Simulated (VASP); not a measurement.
# Be3N2 (R3m) in VASP: further runs, part 2 of 2

VASP 6.6.1.

**4. Single point, PBEsol**

This run uses another cell than the first one, of 6.75 Å³/atom, 1.029 times its volume.

Contents of INCAR:

```
SYSTEM = Be3N2
PREC = Accurate
ENCUT = 520
EDIFF = 1E-6
ISMEAR = 0
SIGMA = 0.01
LREAL = .False.
LASPH = .True.
NELM = 100
ALGO = Normal
ISIF = 2
LWAVE = .False.
LCHARG = .False.
GGA = PS
NBANDS = 16
```

Contents of KPOINTS:

```
Automatic mesh
0
Gamma
  5 5 5
  0 0 0
```

Contents of POSCAR:

```
Be3N2
1.0
    1.4177865164      0.8185594269      4.8503926873
   -1.4177865164      0.8185594269      4.8503926873
    0.0000000000     -1.6371188538      4.8503926873
Be N
3 2
Direct
    0.8588554521      0.8588554521      0.8588554521
    0.3176679766      0.3176679766      0.3176679766
    0.0888712518      0.0888712518      0.0888712518
    0.2041860638      0.2041860638      0.2041860638
    0.7085202557      0.7085202557      0.7085202557
```

Potentials or basis: VASP PAW PBE potentials, release 64 (Be, N).

Command:

```console
> cat potpaw_PBE.64/Be/POTCAR potpaw_PBE.64/N/POTCAR > POTCAR
> mpirun -np 1 vasp_std > vasp.out
```

OUTCAR:

```text
SYSTEM = Be3N2
   PREC = Accurate
   ENCUT = 520
   EDIFF = 1E-6
   ISMEAR = 0
   LREAL = .False.
   LASPH = .True.
   NELM = 100
   ISIF = 2
   GGA = PS

 ion  position               nearest neighbor table
   1  0.859  0.859  0.859-   4 1.65   4 1.65   4 1.65   3 2.22   3 2.22   3 2.22
   2  0.318  0.318  0.318-   4 1.65   5 1.84   5 1.84   5 1.84   3 2.23   3 2.23   3 2.23
   3  0.089  0.089  0.089-   4 1.68   5 1.77   5 1.77   5 1.77   1 2.22   1 2.22   1 2.22   2 2.23
                             2 2.23   2 2.23
   4  0.204  0.204  0.204-   1 1.65   1 1.65   1 1.65   2 1.65   3 1.68
   5  0.709  0.709  0.709-   3 1.77   3 1.77   3 1.77   2 1.84   2 1.84   2 1.84

  LATTYP: Found a trigonal (rhomboedric) cell.
 ALAT       =     5.1192252698
 COS(alpha) =     0.8465936993

  Lattice vectors:

 A1 = (   1.4177865164,   0.8185594269,   4.8503926873)
 A2 = (  -1.4177865164,   0.8185594269,   4.8503926873)
 A3 = (   0.0000000000,  -1.6371188538,   4.8503926873)

Analysis of symmetry for initial positions (statically):
=====================================================================
 Subroutine PRICEL returns:
 Original cell was already a primitive cell.

 Routine SETGRP: Setting up the symmetry group for a
 trigonal (rhombohedral) supercell.

 Subroutine GETGRP returns: Found  6 space group operations
 (whereof  6 operations were pure point group operations)
 out of a pool of 12 trial point group operations.

The static configuration has the point symmetry C_3v.

Analysis of symmetry for dynamics (positions and initial velocities):
=====================================================================
 Subroutine PRICEL returns:
 Original cell was already a primitive cell.

 Routine SETGRP: Setting up the symmetry group for a
 trigonal (rhombohedral) supercell.

 Subroutine GETGRP returns: Found  6 space group operations
 (whereof  6 operations were pure point group operations)
 out of a pool of 12 trial point group operations.
[... 124 lines left out ...]
  Thomas-Fermi vector in A             =   2.408869
   LORBIT       =      0    0 simple, 1 ext, 2 COOP (PROOUT), +10 PAW based schemes
   GGA     = PS    functional components
   LHFCALC =     F    Hartree Fock is set to
   AEXX    =    0.0000 exact exchange contribution
   IVDW    =     0    specifies the selected vdW correction
   LEPSILON=     F    determine dielectric tensor
   LRPA    =     F    only Hartree local field effects (RPA)
 non-spin polarized calculation
 Gauss-broadening in eV      SIGMA  =   0.01
  energy-cutoff  :      520.00
  volume of cell :       33.77
 maximum number of plane-waves:       918
 NGX is ok and might be reduce to    40
   NGX = 19   NGY = 19   NGZ = 19

 number of electron      15.9999998 magnetization

 Free energy of the ion-electron system (eV)
  ---------------------------------------------------
  ext. energy  EPLUGINS =         0.00000000
  ---------------------------------------------------
  free energy    TOTEN  =       -34.69530737 eV

  energy without entropy =      -34.69530737  energy(sigma->0) =      -34.69530737

 E-fermi :   6.0133     XC(G=0): -11.5570

 val. band max:        5.9456304660   @ k =   0.0000   0.0000   0.0000
 cond. band min:       9.1898302626   @ k =  -0.4000  -0.4000   0.2000
 fundamental gap:      3.2441997966
 Fermi energy:         6.0133499094

 k-point     1 :       0.0000    0.0000    0.0000
  band No.  band energies     occupation
      1     -10.5347      2.00000
      2      -8.2928      2.00000
      3      -1.7392      2.00000
      4       4.7340      2.00000
      5       4.7340      2.00000
      6       5.4952      2.00000
[... 338 lines left out ...]
      3       0.9241      2.00000
      4       1.7677      2.00000
      5       2.9361      2.00000
      6       3.8722      2.00000
[... 8 lines left out ...]
     15      18.4840      0.00000
     16      19.2980      0.00000

------------------------ aborting loop because EDIFF is reached ----------------------------------------

  FORCE on cell =-STRESS in cart. coord.  units (eV):
  Direction    XX          YY          ZZ          XY          YZ          ZX
  --------------------------------------------------------------------------------------
  -------------------------------------------------------------------------------------
  Total        0.1319686      0.1319686      0.1265576      0.0000000     -0.0000000      0.0000000
  in kB        6.2602523      6.2602523      6.0035727      0.0000000     -0.0000000      0.0000000
  external PRESSURE =       6.1746925 kB  Pullay stress =       0.0000000 kB

 VOLUME and BASIS-vectors are now :
 -----------------------------------------------------------------------------
  energy-cutoff  :      520.00
  volume of cell :       33.77
      direct lattice vectors                 reciprocal lattice vectors
     1.417786516  0.818559427  4.850392687     0.352662403  0.203609733  0.068722958
    -1.417786516  0.818559427  4.850392687    -0.352662403  0.203609733  0.068722958
     0.000000000 -1.637118854  4.850392687     0.000000000 -0.407219467  0.068722958

 POSITION                                       TOTAL-FORCE (eV/Angst)
 -----------------------------------------------------------------------------------
      0.00000      0.00000     12.49736         0.000000     -0.000000     -0.003890
      0.00000      0.00000      4.62244         0.000000      0.000000     -0.002462
      0.00000      0.00000      1.29318         0.000000      0.000000     -0.006173
      0.00000      0.00000      2.97115         0.000000     -0.000000      0.011672
      0.00000      0.00000     10.30980         0.000000      0.000000      0.000853
 -----------------------------------------------------------------------------------
    total drift:                                0.000000      0.000000      0.000203

  FREE ENERGIE OF THE ION-ELECTRON SYSTEM (eV)
  ---------------------------------------------------
  free  energy   TOTEN  =       -34.6953073695 eV

  energy  without entropy=      -34.6953073695  energy(sigma->0) =      -34.69530737
```

OSZICAR:

```text
N       E                     dE             d eps       ncg     rms          rms(c)
DAV:   1     0.400316069844E+02    0.40032E+02   -0.77794E+03   608   0.930E+02
DAV:   2    -0.342796668918E+02   -0.74311E+02   -0.68669E+02   864   0.221E+02
DAV:   3    -0.376051634541E+02   -0.33255E+01   -0.33111E+01   856   0.454E+01
DAV:   4    -0.376309349817E+02   -0.25772E-01   -0.25761E-01   680   0.469E+00
DAV:   5    -0.376312004329E+02   -0.26545E-03   -0.26544E-03   832   0.395E-01    0.946E+00
DAV:   6    -0.347863372788E+02    0.28449E+01   -0.58522E+00   840   0.183E+01    0.350E+00
DAV:   7    -0.347320435978E+02    0.54294E-01   -0.56149E-01   760   0.558E+00    0.259E+00
DAV:   8    -0.347037474072E+02    0.28296E-01   -0.10760E-01   880   0.266E+00    0.738E-01
DAV:   9    -0.346952905071E+02    0.84569E-02   -0.19798E-02   808   0.117E+00    0.227E-01
DAV:  10    -0.346952728350E+02    0.17672E-04   -0.21795E-03   768   0.364E-01    0.786E-02
DAV:  11    -0.346953046863E+02   -0.31851E-04   -0.71489E-05   832   0.716E-02    0.182E-02
DAV:  12    -0.346953069606E+02   -0.22742E-05   -0.12449E-05   720   0.321E-02    0.865E-03
DAV:  13    -0.346953073695E+02   -0.40886E-06   -0.29503E-06   768   0.130E-02
   1 F= -.34695307E+02 E0= -.34695307E+02  d E =-.109430E-23
```

stdout:

```text
POSCAR found type information on POSCAR BeN
 POSCAR found :  2 types and       5 ions
 scaLAPACK will be used
 -----------------------------------------------------------------------------
|                                                                             |
|                                                                             |
|     You enforced a specific xc type in the INCAR file but a different       |
|     I HOPE YOU KNOW WHAT YOU ARE DOING!                                     |
|                                                                             |
 -----------------------------------------------------------------------------

 LDA part: xc-table for (Slater+PW92), standard interpolation
 POSCAR, INCAR and KPOINTS ok, starting setup
 FFT: planning ... GRIDC
 FFT: planning ... GRID_SOFT
 FFT: planning ... GRID
 WAVECAR not read
 entering main loop
```

Run time: 14 s. Hardware: 1 thread of Intel Xeon 6975P-C (Granite Rapids), shared host; peak memory 0.22 GiB.

Results:

* Free energy: -34.6953 eV
* Pressure: 0.6 GPa
* Largest force: 0.012 eV/Å
* Band gap on the k mesh: 3.24 eV, indirect (least direct gap 4.50 eV)

Forces in eV/Å, atoms in the order of the input:
```
Be   0.000  0.000 -0.004
Be   0.000  0.000 -0.002
Be   0.000  0.000 -0.006
N    0.000  0.000  0.012
N    0.000  0.000  0.001
```

Levels at points of the mesh, in eV from the valence-band top:
```
           k point  band 4  band 5  band 6  band 7  band 8  band 9  band 10  band 11  band 12  band 13
(0.00, 0.00, 0.00)   -1.21   -1.21   -0.45    0.00    0.00    6.02     7.78     8.27     8.27    10.79
```

Caveat: the k mesh is coarse (spacing up to 0.52 Å⁻¹), so the values aren't converged; the PAW data sets were made with another functional, which shifts forces and pressure a little; an odd mesh through Γ misses points on the zone boundary, where band edges often lie. A hybrid or GW would open this gap; PBEsol tends to underestimate it.

**5. Relaxation of cell and atoms, LDA**

This run uses another cell than the first one, of 6.80 Å³/atom, 1.036 times its volume.

Contents of INCAR:

```
PREC = Accurate
ENCUT = 600
EDIFF = 1E-6
ISMEAR = 0
SIGMA = 0.01
LREAL = False
LASPH = True
NELM = 60
ALGO = Normal
ISIF = 3
LWAVE = False
LCHARG = False
IBRION = 2
NSW = 80
EDIFFG = -0.05
```

Contents of KPOINTS:

```
regular mesh
0
Gamma
  5 5 5
```

Contents of POSCAR:

```
Be3N2
1.0
    1.4198050000      0.8197250000      4.8662160000
   -1.4198050000      0.8197250000      4.8662160000
    0.0000000000     -1.6394500000      4.8662160000
Be N
3 2
Direct
    0.8590010000      0.8590010000      0.8590010000
    0.3176950000      0.3176950000      0.3176950000
    0.0888070000      0.0888070000      0.0888070000
    0.2041630000      0.2041630000      0.2041630000
    0.7084350000      0.7084350000      0.7084350000
```

Potentials or basis: VASP PAW LDA potentials, release 64 (Be, N).

Command:

```console
> cat potpaw_LDA.64/Be/POTCAR potpaw_LDA.64/N/POTCAR > POTCAR
> mpirun -np 1 vasp_std > vasp.out
```

OUTCAR:

```text
PREC = Accurate
   ENCUT = 600
   EDIFF = 1E-6
   ISMEAR = 0
   LREAL = False
   LASPH = True
   NELM = 60
   ISIF = 3
   IBRION = 2
   NSW = 80
   EDIFFG = -0.05

 ion  position               nearest neighbor table
   1  0.859  0.859  0.859-   4 1.65   4 1.65   4 1.65   3 2.23   3 2.23   3 2.23
   2  0.318  0.318  0.318-   4 1.66   5 1.84   5 1.84   5 1.84   3 2.24   3 2.24   3 2.24
   3  0.089  0.089  0.089-   4 1.68   5 1.78   5 1.78   5 1.78   1 2.23   1 2.23   1 2.23   2 2.24
                             2 2.24   2 2.24
   4  0.204  0.204  0.204-   1 1.65   1 1.65   1 1.65   2 1.66   3 1.68
   5  0.708  0.708  0.708-   3 1.78   3 1.78   3 1.78   2 1.84   2 1.84   2 1.84

  LATTYP: Found a trigonal (rhomboedric) cell.
 ALAT       =     5.1349638239
 COS(alpha) =     0.8470981383

  Lattice vectors:

 A1 = (   1.4198050000,   0.8197250000,   4.8662160000)
 A2 = (  -1.4198050000,   0.8197250000,   4.8662160000)
 A3 = (   0.0000000000,  -1.6394500000,   4.8662160000)

Analysis of symmetry for initial positions (statically):
=====================================================================
 Subroutine PRICEL returns:
 Original cell was already a primitive cell.

 Routine SETGRP: Setting up the symmetry group for a
[... 166 lines left out ...]
  ext. energy  EPLUGINS =         0.00000000
  ---------------------------------------------------
  free energy    TOTEN  =       -36.69210623 eV

  energy without entropy =      -36.69210623  energy(sigma->0) =      -36.69210623

------------------------ aborting loop because EDIFF is reached ----------------------------------------

  FORCE on cell =-STRESS in cart. coord.  units (eV):
  Direction    XX          YY          ZZ          XY          YZ          ZX
  --------------------------------------------------------------------------------------
  -------------------------------------------------------------------------------------
  Total       -1.4912375     -1.4912382     -1.5468133      0.0000000      0.0000000      0.0000000
  in kB      -70.3101270    -70.3101615    -72.9304639      0.0000000      0.0000000      0.0000000
  external PRESSURE =     -71.1835841 kB  Pullay stress =       0.0000000 kB
[... 104 lines left out ...]
--------------------------------------- Ionic step        4  -------------------------------------------

 number of electron      15.9999999 magnetization

 Free energy of the ion-electron system (eV)
  ---------------------------------------------------
  ext. energy  EPLUGINS =         0.00000000
  ---------------------------------------------------
  free energy    TOTEN  =       -36.71743273 eV

  energy without entropy =      -36.71743273  energy(sigma->0) =      -36.71743273

 E-fermi :   6.0448     XC(G=0): -11.7362

 val. band max:        5.9978818040   @ k =   0.0000   0.0000   0.0000
 cond. band min:       9.3274259980   @ k =  -0.4000  -0.4000   0.2000
 fundamental gap:      3.3295441941
 Fermi energy:         6.0448158077

 k-point     1 :       0.0000    0.0000    0.0000
  band No.  band energies     occupation
      1     -10.5028      2.00000
      2      -8.1770      2.00000
      3      -1.8156      2.00000
      4       4.7371      2.00000
      5       4.7371      2.00000
      6       5.5375      2.00000
      7       5.9979      2.00000
      8       5.9979      2.00000
      9      12.4806      0.00000
     10      13.9921      0.00000
     11      14.2427      0.00000
     12      14.2427      0.00000
[... 300 lines left out ...]
  FREE ENERGIE OF THE ION-ELECTRON SYSTEM (eV)
  ---------------------------------------------------
  free  energy   TOTEN  =       -36.7174327319 eV

  energy  without entropy=      -36.7174327319  energy(sigma->0) =      -36.71743273

 reached required accuracy - stopping structural energy minimisation
```

CONTCAR:

```text
Be3N2
   1.00000000000000
     1.4050033252906358    0.8111792428296173    4.8063316842201074
    -1.4050033252906358    0.8111792428296173    4.8063316842201074
     0.0000000000000000   -1.6223584856592346    4.8063316842201074
  Be              N
     3     2
Direct
     0.8588705462532281    0.8588705462532281    0.8588705462532281
     0.3177484695441239    0.3177484695441239    0.3177484695441239
     0.0887618516623883    0.0887618516623883    0.0887618516623883
     0.2042616378093396    0.2042616378093396    0.2042616378093396
     0.7084584947309251    0.7084584947309251    0.7084584947309251

  0.00000000E+00  0.00000000E+00  0.00000000E+00
  0.00000000E+00  0.00000000E+00  0.00000000E+00
  0.00000000E+00  0.00000000E+00  0.00000000E+00
  0.00000000E+00  0.00000000E+00  0.00000000E+00
  0.00000000E+00  0.00000000E+00  0.00000000E+00
```

It took 26 s on 1 thread of Intel Xeon 6975P-C (Granite Rapids), shared host; peak memory 0.21 GiB.

What came out:

```yaml
Free_energy: -36.7174 eV
Relaxed_volume: 6.57 Å³/atom
Relaxed_cell: a = 5.073 Å, b = 5.073 Å, c = 5.073 Å, α = 32.16°, β = 32.16°, γ = 32.16°
Space_group_after_relaxing_to_0.05_Å: R3m (No. 160)
Energy_gained_by_relaxing: 5.1 meV/atom
Ionic_steps: 4
Pressure_after_relaxing: 0.0 GPa
Largest_force_after_relaxing: 0.033 eV/Å
Band_gap_on_the_k_mesh: 3.33 eV, indirect (least direct gap 4.62 eV)
```

Forces on the atoms (eV/Å):
```
Be   0.000  0.000 -0.020
Be   0.000  0.000  0.002
Be   0.000  0.000  0.024
N    0.000  0.000 -0.033
N    0.000  0.000  0.028
```

Step by step:
| step | energy change (eV) | largest force (eV/Å) | pressure (GPa) | volume (Å³) |
| --- | --- | --- | --- | --- |
| 1 | 0.0000 | 0.0549 | -7.12 | 33.98 |
| 2 | -0.0218 | 0.1028 | 2.66 | 32.52 |
| 3 | -0.0250 | 0.0636 | -0.06 | 32.89 |
| 4 | -0.0253 | 0.0332 | 0.02 | 32.87 |

Final structure:
```
Be N
1.0
     1.40500    0.81118    4.80633
    -1.40500    0.81118    4.80633
     0.00000   -1.62236    4.80633
Be N
3 2
Direct
  0.85887 0.85887 0.85887
  0.31775 0.31775 0.31775
  0.08876 0.08876 0.08876
  0.20426 0.20426 0.20426
  0.70846 0.70846 0.70846
```

Levels at points of the mesh, in eV from the valence-band top:
```csv
k point,band 4,band 5,band 6,band 7,band 8,band 9,band 10,band 11,band 12
"(0.00, 0.00, 0.00)",-1.26,-1.26,-0.46,0.00,0.00,6.48,7.99,8.24,8.24
```

Caveat: the k mesh is coarse (spacing up to 0.52 Å⁻¹), so the values aren't converged; an odd mesh through Γ misses points on the zone boundary, where band edges often lie; the relaxation stopped at a loose force limit of 0.05 eV/Å, so its end isn't a converged minimum.

**6. Summary**

```csv
task,level,potentials or basis,cell,cutoff (eV),gap on the mesh (eV),pressure (GPa),largest force (eV/Å)
single point,LDA,"VASP PAW LDA potentials, release 64 (Be, N)","R3m, 6.56 Å³/atom",520,3.33,0.5,0.01
single point,PBEsol+D3(BJ),"VASP PAW PBE potentials, release 64 (Be, N)","R3m, 6.6 Å³/atom",520,3.27,0.7,0.01
single point,PBEsol,"VASP PAW PBE potentials, release 64 (Be, N)","R3m, 6.75 Å³/atom",520,3.24,0.6,0.01
relaxation of cell and atoms,LDA,"VASP PAW LDA potentials, release 64 (Be, N)",relaxed,600,3.33,0.0,0.03
```

Alike in all rows: no spin polarisation; k mesh 5 × 5 × 5; smearing gaussian 0.01 eV; the mesh is coarse, so values aren't converged.

Caveats: all runs use coarse meshes; an odd mesh through Γ misses points on the zone boundary, where band edges often lie; the PAW data sets were made with another functional, which shifts forces and pressure a little (some runs); the relaxation stopped at a loose force limit of 0.05 eV/Å, so its end isn't a converged minimum (some runs).

Total energies depend on the potentials used, so only differences within one code and one set of settings carry meaning.
